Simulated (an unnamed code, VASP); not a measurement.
# Si11C205 (amorphous film on crystalline C with 5 % Si on C sites, (100)): VASP beside the unnamed code

Wanted: the spread between two codes on one cell, functional and k mesh. The cell is taken from a series of runs on this material, whose earlier steps may have relaxed, scaled, displaced or heated it; both programs get it as it stands.

Method: plane waves, with VASP 6.6.1 beside it; PBE, in the unnamed code.

### 1. Set-up

The cell holds 216 atoms: 205 C and 11 Si. Its edges and angles: a = 10.698 Å, b = 10.698 Å, c = 22.983 Å, α = 90.0°, β = 90.0°, γ = 90.0°. It derives from C (diamond C). As first built, before any earlier steps moved the atoms or strained the cell (in the runner's words): A 3 x 3 x 3 block of diamond C (a = 3.566 A), 5 % of C replaced at random by Si with its (100) planes normal to z; the lower 33 % held fixed, the rest melted at 8000 K for 10 ps and cooled to 500 K at 100 K/ps with the Tersoff potential (Tersoff, Phys. Rev. B 39, 5566 (1989)); then all atoms free for 10 ps at 500 K, under. Minimised at fixed cell. . Vacuum lies along c.

### 2. The unnamed code: single point, PBE

The unnamed code runs on its default PAW (the set named soft_2) files.

With cell and atoms fixed, the geometry can't cause a difference; cores, projectors, grids and the points listed under the comparison can.

input.yaml

```yaml
crystal:
  lattice:
    - [10.698, 0.0, 0.0]
    - [0.0, 10.698, 0.0]
    - [0.0, 0.0, 22.98329]
  atoms:
    - { symbol: C, position: [0.01475, 0.14431, 0.94453] }
    - { symbol: C, position: [0.07767, 0.26895, 0.96724] }
    - { symbol: C, position: [0.99068, 0.36143, 0.00221] }
    - { symbol: C, position: [0.07367, 0.44004, 0.04466] }
    - { symbol: C, position: [0.17348, 0.19142, 0.00652] }
    - { symbol: C, position: [0.24588, 0.27144, 0.04699] }
    - { symbol: C, position: [0.16865, 0.33338, 0.93158] }
    - { symbol: C, position: [0.23691, 0.43724, 0.96285] }
    - { symbol: C, position: [0.95766, 0.56333, 0.9355] }
    - { symbol: C, position: [0.07158, 0.61105, 0.96681] }
    - { symbol: C, position: [0.99705, 0.69095, 0.01118] }
    - { symbol: C, position: [0.081, 0.77739, 0.04408] }
    - { symbol: C, position: [0.15439, 0.52277, 0.00401] }
    - { symbol: C, position: [0.23835, 0.60291, 0.04409] }
    - { symbol: C, position: [0.13035, 0.71986, 0.9351] }
    - { symbol: C, position: [0.24525, 0.76997, 0.9654] }
    - { symbol: C, position: [0.04, 0.81484, 0.93596] }
    - { symbol: C, position: [0.09352, 0.92824, 0.96122] }
    - { symbol: C, position: [0.02108, 0.02646, 0.9942] }
    - { symbol: C, position: [0.0871, 0.10669, 0.04014] }
    - { symbol: C, position: [0.17338, 0.85869, 0.00502] }
    - { symbol: C, position: [0.2501, 0.93853, 0.04438] }
    - { symbol: Si, position: [0.14682, 0.05365, 0.90182] }
    - { symbol: C, position: [0.25291, 0.10802, 0.96741] }
    - { symbol: C, position: [0.36218, 0.15647, 0.93736] }
    - { symbol: C, position: [0.41049, 0.27211, 0.96601] }
    - { symbol: C, position: [0.32751, 0.3548, 0.00523] }
    - { symbol: C, position: [0.41077, 0.44218, 0.04336] }
    - { symbol: C, position: [0.49038, 0.19544, 0.00883] }
    - { symbol: C, position: [0.57307, 0.27965, 0.04319] }
[... 180 atom lines left out ...]
    - { symbol: C, position: [0.43881, 0.92765, 0.18549] }
    - { symbol: C, position: [0.74486, 0.28825, 0.24715] }
    - { symbol: C, position: [0.22024, 0.37236, 0.47577] }
    - { symbol: C, position: [0.3065, 0.89635, 0.26573] }
    - { symbol: C, position: [0.20383, 0.47007, 0.37033] }
    - { symbol: C, position: [0.99606, 0.92043, 0.49959] }
kpoints:
  mp_grid: { grid: [1, 1, 1] }
hamiltonian:
  xc: pbe
scf:
  occupations: { method: fermi_dirac, width: 0.05 }
output:
  forces: true
  eigenvalues: true
```

The run is started by

```sh
$ dft run input.yaml --threads 4 --pin off --max-ram 8192MiB --backend cpu --events-out ev --progress --plain --runs-dir out
```

Numbers of over 12 decimals in the logs are rounded to 6 here.

The log of the run:

```text
Engine: dft, x86_64-unknown-linux-gnu
Pseudopotentials: kind: paw
Pseudopotential: C, paw, valence charge 4, recommended cutoff 420 eV (normal), C.paw
Pseudopotential: Si, paw, valence charge 4, recommended cutoff 420 eV (normal), Si.paw
Functional definition: PBE
  parameter kappa = 0.804
  parameter beta = 0.066725
  exchange = pbe_x(kappa = kappa, mu = beta*pi^2/3)
  correlation = pbe_c(beta = beta)
Crystal: 216 atoms, lattice volume = 2630.373 Å³
Basis set: ecut = 420 eV, 51353 PW (Γ), exchange–correlation on 144×144×320 points (8 copies of the dense FFT grid, shifted against one another)
Bands: 648, of which v1, the nominal top of the filled ones, is band 432 counted from 1 (431 counted from 0)
Symmetry: 1 space group operations
Space group: P1 (ITA 1), of the structure as read, at distance tolerance 1.4e-4 Å
k-points: 1
Non-local potential: C, projectors of the file, l = 0: 2, l = 1: 2, l = 2: 1
Non-local potential: Si, projectors of the file, l = 0: 2, l = 1: 2, l = 2: 2
PAW form: soft (Blöchl's): semilocal exchange-correlation on the pseudo side does not see the compensation charge
PAW one-centre angular grid: C, 110 points (default); XC on 64 Gauss nodes
PAW one-centre angular grid: Si, 110 points (default); XC on 64 Gauss nodes
Initial density: superposition of atomic densities (neutral atoms: chi_scale 0, normalization atom), corrected by the library's trained network
Initial wavefunctions: pseudopotential atomic-orbital guess
Functional: x = pbe(κ = 0.804, μ = 0.219515), c = pbe(β = 0.066725)
SCF iter   1: F=—  HF=-58186.182448 eV  |F-HF|=—  |Δ(HF+E_count)|=         —  Δρ=2.69e-2  dr2=2.70e2  ethr=1.77e-3  ⟨swp⟩=7.0  Hψ=3246  notcnv=0  defer=166
preconditioner: auto → LDOS  [metal: Δε(μ)=0.058 eV  Ē_g=13.131 eV  σ=0.050 eV  W_gap=0.28  n_scr=508 (ndim 8)  ℏωp=21.3 eV  f_vac=0.296  D(μ)=60.40/eV (n_scr^D=386)  β→1.0]
SCF iter   2: F=—  HF=-58181.131176 eV  |F-HF|=—  |Δ(HF+E_count)|=    5.05e0  Δρ=1.60e-2  dr2=2.23e1  ethr=1.77e-3  ⟨swp⟩=3.0  Hψ=1127  notcnv=0  defer=179
SCF iter   3: F=—  HF=-58179.763378 eV  |F-HF|=—  |Δ(HF+E_count)|=    1.37e0  Δρ=5.32e-3  dr2=1.55e0  ethr=1.77e-3  ⟨swp⟩=2.0  Hψ=710  notcnv=0  defer=179
SCF iter   4: F=—  HF=-58179.578325 eV  |F-HF|=—  |Δ(HF+E_count)|=   1.85e-1  Δρ=2.56e-3  dr2=3.55e-1  ethr=1.79e-4  ⟨swp⟩=2.0  Hψ=905  notcnv=0  defer=179
SCF iter   5: F=—  HF=-58179.554158 eV  |F-HF|=—  |Δ(HF+E_count)|=   2.42e-2  Δρ=1.44e-3  dr2=1.23e-1  ethr=4.11e-5  ⟨swp⟩=3.0  Hψ=1202  notcnv=0  defer=171
SCF iter   6: F=—  HF=-58179.544502 eV  |F-HF|=—  |Δ(HF+E_count)|=   9.66e-3  Δρ=6.84e-4  dr2=2.89e-2  ethr=1.43e-5  ⟨swp⟩=2.0  Hψ=729  notcnv=0  defer=171
SCF iter   7: F=—  HF=-58179.542976 eV  |F-HF|=—  |Δ(HF+E_count)|=   1.53e-3  Δρ=3.89e-4  dr2=8.13e-3  ethr=3.34e-6  ⟨swp⟩=2.0  Hψ=788  notcnv=0  defer=171
SCF iter   8: F=—  HF=-58179.542520 eV  |F-HF|=—  |Δ(HF+E_count)|=   4.56e-4  Δρ=2.02e-4  dr2=1.89e-3  ethr=9.41e-7  ⟨swp⟩=2.0  Hψ=803  notcnv=0  defer=171
SCF iter   9: F=—  HF=-58179.542397 eV  |F-HF|=—  |Δ(HF+E_count)|=   1.23e-4  Δρ=1.06e-4  dr2=5.39e-4  ethr=2.18e-7  ⟨swp⟩=2.0  Hψ=908  notcnv=0  defer=171
SCF iter  10: F=—  HF=-58179.542373 eV  |F-HF|=—  |Δ(HF+E_count)|=   2.39e-5  Δρ=6.49e-5  dr2=1.99e-4  ethr=6.24e-8  ⟨swp⟩=2.0  Hψ=896  notcnv=0  defer=171
SCF iter  11: F=—  HF=-58179.542387 eV  |F-HF|=—  |Δ(HF+E_count)|=   1.32e-5  Δρ=3.86e-5  dr2=7.16e-5  ethr=2.30e-8  ⟨swp⟩=2.0  Hψ=518  notcnv=0  defer=171
SCF iter  12: F=—  HF=-58179.544248 eV  |F-HF|=—  |Δ(HF+E_count)|=   1.86e-3  Δρ=2.04e-5  dr2=2.05e-5  ethr=8.29e-9  ⟨swp⟩=2.0  Hψ=649  notcnv=0  defer=171
SCF iter  13: F=—  HF=-58179.544247 eV  |F-HF|=—  |Δ(HF+E_count)|=   8.71e-7  Δρ=9.51e-6  dr2=4.39e-6  ethr=2.38e-9  ⟨swp⟩=2.0  Hψ=741  notcnv=0  defer=171
SCF iter  14: F=—  HF=-58179.544247 eV  |F-HF|=—  |Δ(HF+E_count)|=   1.68e-7  Δρ=4.60e-6  dr2=9.04e-7  ethr=5.08e-10  ⟨swp⟩=2.0  Hψ=807  notcnv=0  defer=171
SCF iter  15: F=—  HF=-58179.544247 eV  |F-HF|=—  |Δ(HF+E_count)|=   2.12e-8  Δρ=2.55e-6  dr2=2.88e-7  ethr=1.05e-10  ⟨swp⟩=2.0  Hψ=895  notcnv=0  defer=171
SCF iter  16: F=-58179.544246 eV  HF=-58179.544247 eV  |F-HF|=5.92e-8  |Δ(HF+E_count)|=   9.41e-9  Δρ=1.30e-6  dr2=8.23e-8  ethr=1.16e-11  ⟨swp⟩=25.0  Hψ=4909  notcnv=0
SCF 1 converged in 16 iterations: F = -58179.544246 eV  dr2 = 8.23e-8
  greatest PAW one-centre occupation: 0.692 electrons in one spin orbital (limit 2), on the C atom at site 6 (counted from 0), in its partial waves of l = 0
SCF converged after 16 iterations
Free energy (F): -58179.544246 eV
Harris-Foulkes:  -58179.544247 eV  (|F-HF|=5.92e-8)
Internal energy: -58178.968086 eV  (E = F + TS)
E sigma→0 (E₀):  -58179.256166 eV
Entropy (-TS):   -0.576161 eV (-2.667 meV/atom)
Fermi energy:    4.055995 eV
--- Per-component energies (eV) ---
  E_band       = -3635.097561
  E_kinetic    = 18533.707446
[...]
atom 168  C     -0.05808737     0.00596844     0.02457458
  atom 169  C      0.12351417    -0.58773201     1.98569572
  atom 170  C     -0.82185359     0.57790729    -2.83121077
  atom 171  C     -0.01886069     0.02388108     0.03892167
  atom 172  C     -1.04889098    -1.29259077     2.87497361
  atom 173  C     -0.08613163     0.00712163    -0.14049795
  atom 174  C      0.19834808     0.47751308     0.33013974
  atom 175  C      0.00367404    -0.03075395     0.02560717
  atom 176  C     -0.02985369    -0.04694662     0.04652916
  atom 177  C      0.02436443    -0.23588968    -0.04907357
  atom 178  C      0.03479946     0.01276794     0.11617622
  atom 179  C     -0.07443850     0.00771998     0.00926835
  atom 180  C     -0.03139413    -0.09784843    -0.02762535
  atom 181  C      0.02285434     0.02249418    -0.04062286
  atom 182  C      0.02094313     0.00767110     0.01069996
  atom 183  C     -0.07578123    -0.05645933    -0.01328667
  atom 184  C      0.41794766    -0.81719008    -5.02630794
  atom 185  C     -0.56667405     0.25166759     3.07626428
  atom 186  C     -0.43967790     1.80344078     3.14710909
  atom 187  C     -0.35773187     0.27414091     0.48870130
  atom 188  C     -0.09254408    -0.03638788    -0.02663725
  atom 189  Si     0.00001755    -0.14513408    -0.33690673
  atom 190  C     -0.06567760    -0.30505174     0.09583771
  atom 191  C      0.05002634     0.06039126    -0.01363101
[...]
atom 209  C     -0.01760045    -0.05438524    -0.02903039
  atom 210  C      0.59629256    -0.58762151     0.62000318
  atom 211  C     -0.45702753     0.03701692    -3.07265600
  atom 212  C      0.01636794     0.20594084     0.20380890
  atom 213  C      0.00892383     0.00881817    -0.01421836
  atom 214  C     -0.46141173     0.02209902    -0.25415538
  atom 215  C      0.08497032     0.15434728    -0.10437344
  atom 216  C      0.07175489     0.04630571     0.00198969
  max |Σ_I F_I| component: 1.03e-4 eV/Å
--- Band table (eV) ---
  k-point 0: bands = [... 428 lower, 3.9714, 3.9929, 4.0110, 4.0382, 4.0650, 4.0981, 4.1304, 4.1353, ... 212 higher]
```

Wall time 50 s (4 threads of Intel Xeon Platinum 8488C (Sapphire Rapids), shared host); peak memory 4.2 GiB.

### 3. VASP: single point, PBE

The same cell, functional, mesh and smearing now go to VASP, with its own data sets.

Lines of VASP's logs that name or quote its potential files are left out.

INCAR

```
SYSTEM = Si11C205
PREC = Accurate
ENCUT = 520
EDIFF = 1E-06
NELM = 120
ISMEAR = -1
SIGMA = 0.05
LREAL = Auto
ALGO = Normal
GGA = PE
NBANDS = 583
LORBIT = 11
LWAVE = .FALSE.
LCHARG = .FALSE.
ISIF = 2
LASPH = .TRUE.
GGA_COMPAT = .FALSE.
```

POSCAR

```
Si11C205
1.0
   10.6980000000      0.0000000000      0.0000000000
    0.0000000000     10.6980000000      0.0000000000
    0.0000000000      0.0000000000     22.9832900000
C Si
205 11
Direct
    0.0147500000      0.1443100000      0.9445300000
    0.0776700000      0.2689500000      0.9672400000
    0.9906800000      0.3614300000      0.0022100000
    0.0736700000      0.4400400000      0.0446600000
    0.1734800000      0.1914200000      0.0065200000
    0.2458800000      0.2714400000      0.0469900000
    0.1686500000      0.3333800000      0.9315800000
    0.2369100000      0.4372400000      0.9628500000
    0.9576600000      0.5633300000      0.9355000000
    0.0715800000      0.6110500000      0.9668100000
    0.9970500000      0.6909500000      0.0111800000
    0.0810000000      0.7773900000      0.0440800000
    0.1543900000      0.5227700000      0.0040100000
    0.2383500000      0.6029100000      0.0440900000
    0.1303500000      0.7198600000      0.9351000000
    0.2452500000      0.7699700000      0.9654000000
    0.0400000000      0.8148400000      0.9359600000
    0.0935200000      0.9282400000      0.9612200000
    0.0210800000      0.0264600000      0.9942000000
    0.0871000000      0.1066900000      0.0401400000
    0.1733800000      0.8586900000      0.0050200000
    0.2501000000      0.9385300000      0.0443800000
    0.2529100000      0.1080200000      0.9674100000
    0.3621800000      0.1564700000      0.9373600000
    0.4104900000      0.2721100000      0.9660100000
    0.3275100000      0.3548000000      0.0052300000
    0.4107700000      0.4421800000      0.0433600000
    0.4903800000      0.1954400000      0.0088300000
    0.5730700000      0.2796500000      0.0431900000
    0.5179600000      0.3323200000      0.9360400000
[... 180 atom lines left out ...]
    0.1245800000      0.1377200000      0.2434300000
    0.0619200000      0.5918100000      0.3849800000
    0.8371300000      0.1083700000      0.4897900000
    0.7492800000      0.9956500000      0.1954100000
    0.1985900000      0.5393600000      0.2458500000
    0.6422000000      0.7134500000      0.2453900000
```

KPOINTS

```
Automatic mesh
0
Gamma
1 1 1
0 0 0
```

PAW data sets: C and Si (PBE family, release 64).

The run is started by

```sh
$ export OMP_NUM_THREADS=3
$ mpirun -np 1 vasp_gam
```

The log of the run:

```text
[banner, memory and clock lines left out]
running    1 mpi-ranks, on    1 nodes
[...]
Offloading initialized ...    1 GPUs detected
[...]
LDA part: xc-table for (Slater+PW92), standard interpolation
 POSCAR, INCAR and KPOINTS ok, starting setup
[...]
entering main loop
       N       E                     dE             d eps       ncg     rms          rms(c)
DAV:   1     0.626635947149E+04    0.62664E+04   -0.47678E+05  1166   0.142E+03
DAV:   2    -0.110680525695E+04   -0.73732E+04   -0.69532E+04  1469   0.328E+02
DAV:   3    -0.175467015438E+04   -0.64786E+03   -0.62492E+03  1436   0.947E+01
DAV:   4    -0.178115759089E+04   -0.26487E+02   -0.26249E+02  1484   0.201E+01
[...]
DAV:  36    -0.169404088127E+04   -0.23397E-05   -0.17499E-07   860   0.375E-04    0.582E-04
DAV:  37    -0.169404088294E+04   -0.16704E-05   -0.17225E-07   860   0.341E-04    0.414E-04
DAV:  38    -0.169404088379E+04   -0.84753E-06   -0.12595E-07   852   0.265E-04
   1 F= -.16940409E+04 E0= -.16937529E+04  d E =-.575932E+00
```

Parts of OUTCAR (step 3):

```text
  FREE ENERGIE OF THE ION-ELECTRON SYSTEM (eV)
  ---------------------------------------------------
  free  energy   TOTEN  =     -1694.0408837862 eV

  energy  without entropy=    -1693.4649522790  energy(sigma->0) =    -1693.75291803
```

### 4. Comparison

Known differences besides the potentials themselves: the cutoff is 420 eV in the unnamed code and 520 eV in VASP (PREC = Accurate, projectors in real space). Total energies have different zeros and are not compared.

Forces on 10 of the 216 atoms, those with the largest forces and the largest differences (eV/Å; atoms numbered as in POSCAR):

```
atom         unnamed x, y, z            VASP x, y, z
 C11    -0.088, 0.487, 4.651    -0.091, 0.486, 4.663
 C17   -0.474, 0.358, -0.143   -0.499, 0.399, -0.183
 C28    0.135, -0.285, 4.606    0.137, -0.298, 4.622
 C48    0.129, 0.043, -0.151    0.171, 0.014, -0.190
 C59    0.190, -0.235, 4.784    0.194, -0.231, 4.778
 C68     0.238, 0.096, 0.036     0.204, 0.052, 0.000
 C94   1.151, -1.085, -5.974   1.174, -1.103, -5.984
C135  -0.087, -0.084, -5.949  -0.062, -0.091, -5.970
C174   0.418, -0.817, -5.026   0.411, -0.802, -5.013
C196    2.860, 4.276, -0.763    2.860, 4.269, -0.764
```

The forces differ by 19 meV/Å r.m.s., which is 1.7 % of the r.m.s. force of 1.092 eV/Å (both taken over all components). Where the cell holds vacuum, a pressure given here is an average over it and none of the material.

### 5. Outcome

```yaml
r_m_s_force_difference_single_point_pbe: 1.7 % of the r.m.s. force
```

The r.m.s. force difference is 1.7 % of the r.m.s. force (single point, PBE), within the 3 % picked in this series as the mark of a large difference. Such differences can come from data sets, numerical settings and the points named under the comparisons, not from the functional's error against experiment.

[Lines on the potential files, build, host, timing and source positions are cut from VASP's logs without a mark.]

[Logs are printed without paths, hosts, clocks, repeated set-up lines and the standing remarks that a program may print on its own settings, such as how far it seeks lower states.]

[Hosts, paths, dates, database ids (printed as entryN), source tags and the programs' standing remarks are cut or masked in the printed files.]

[VASP runs that did not converge can be left out without a line of their own.]
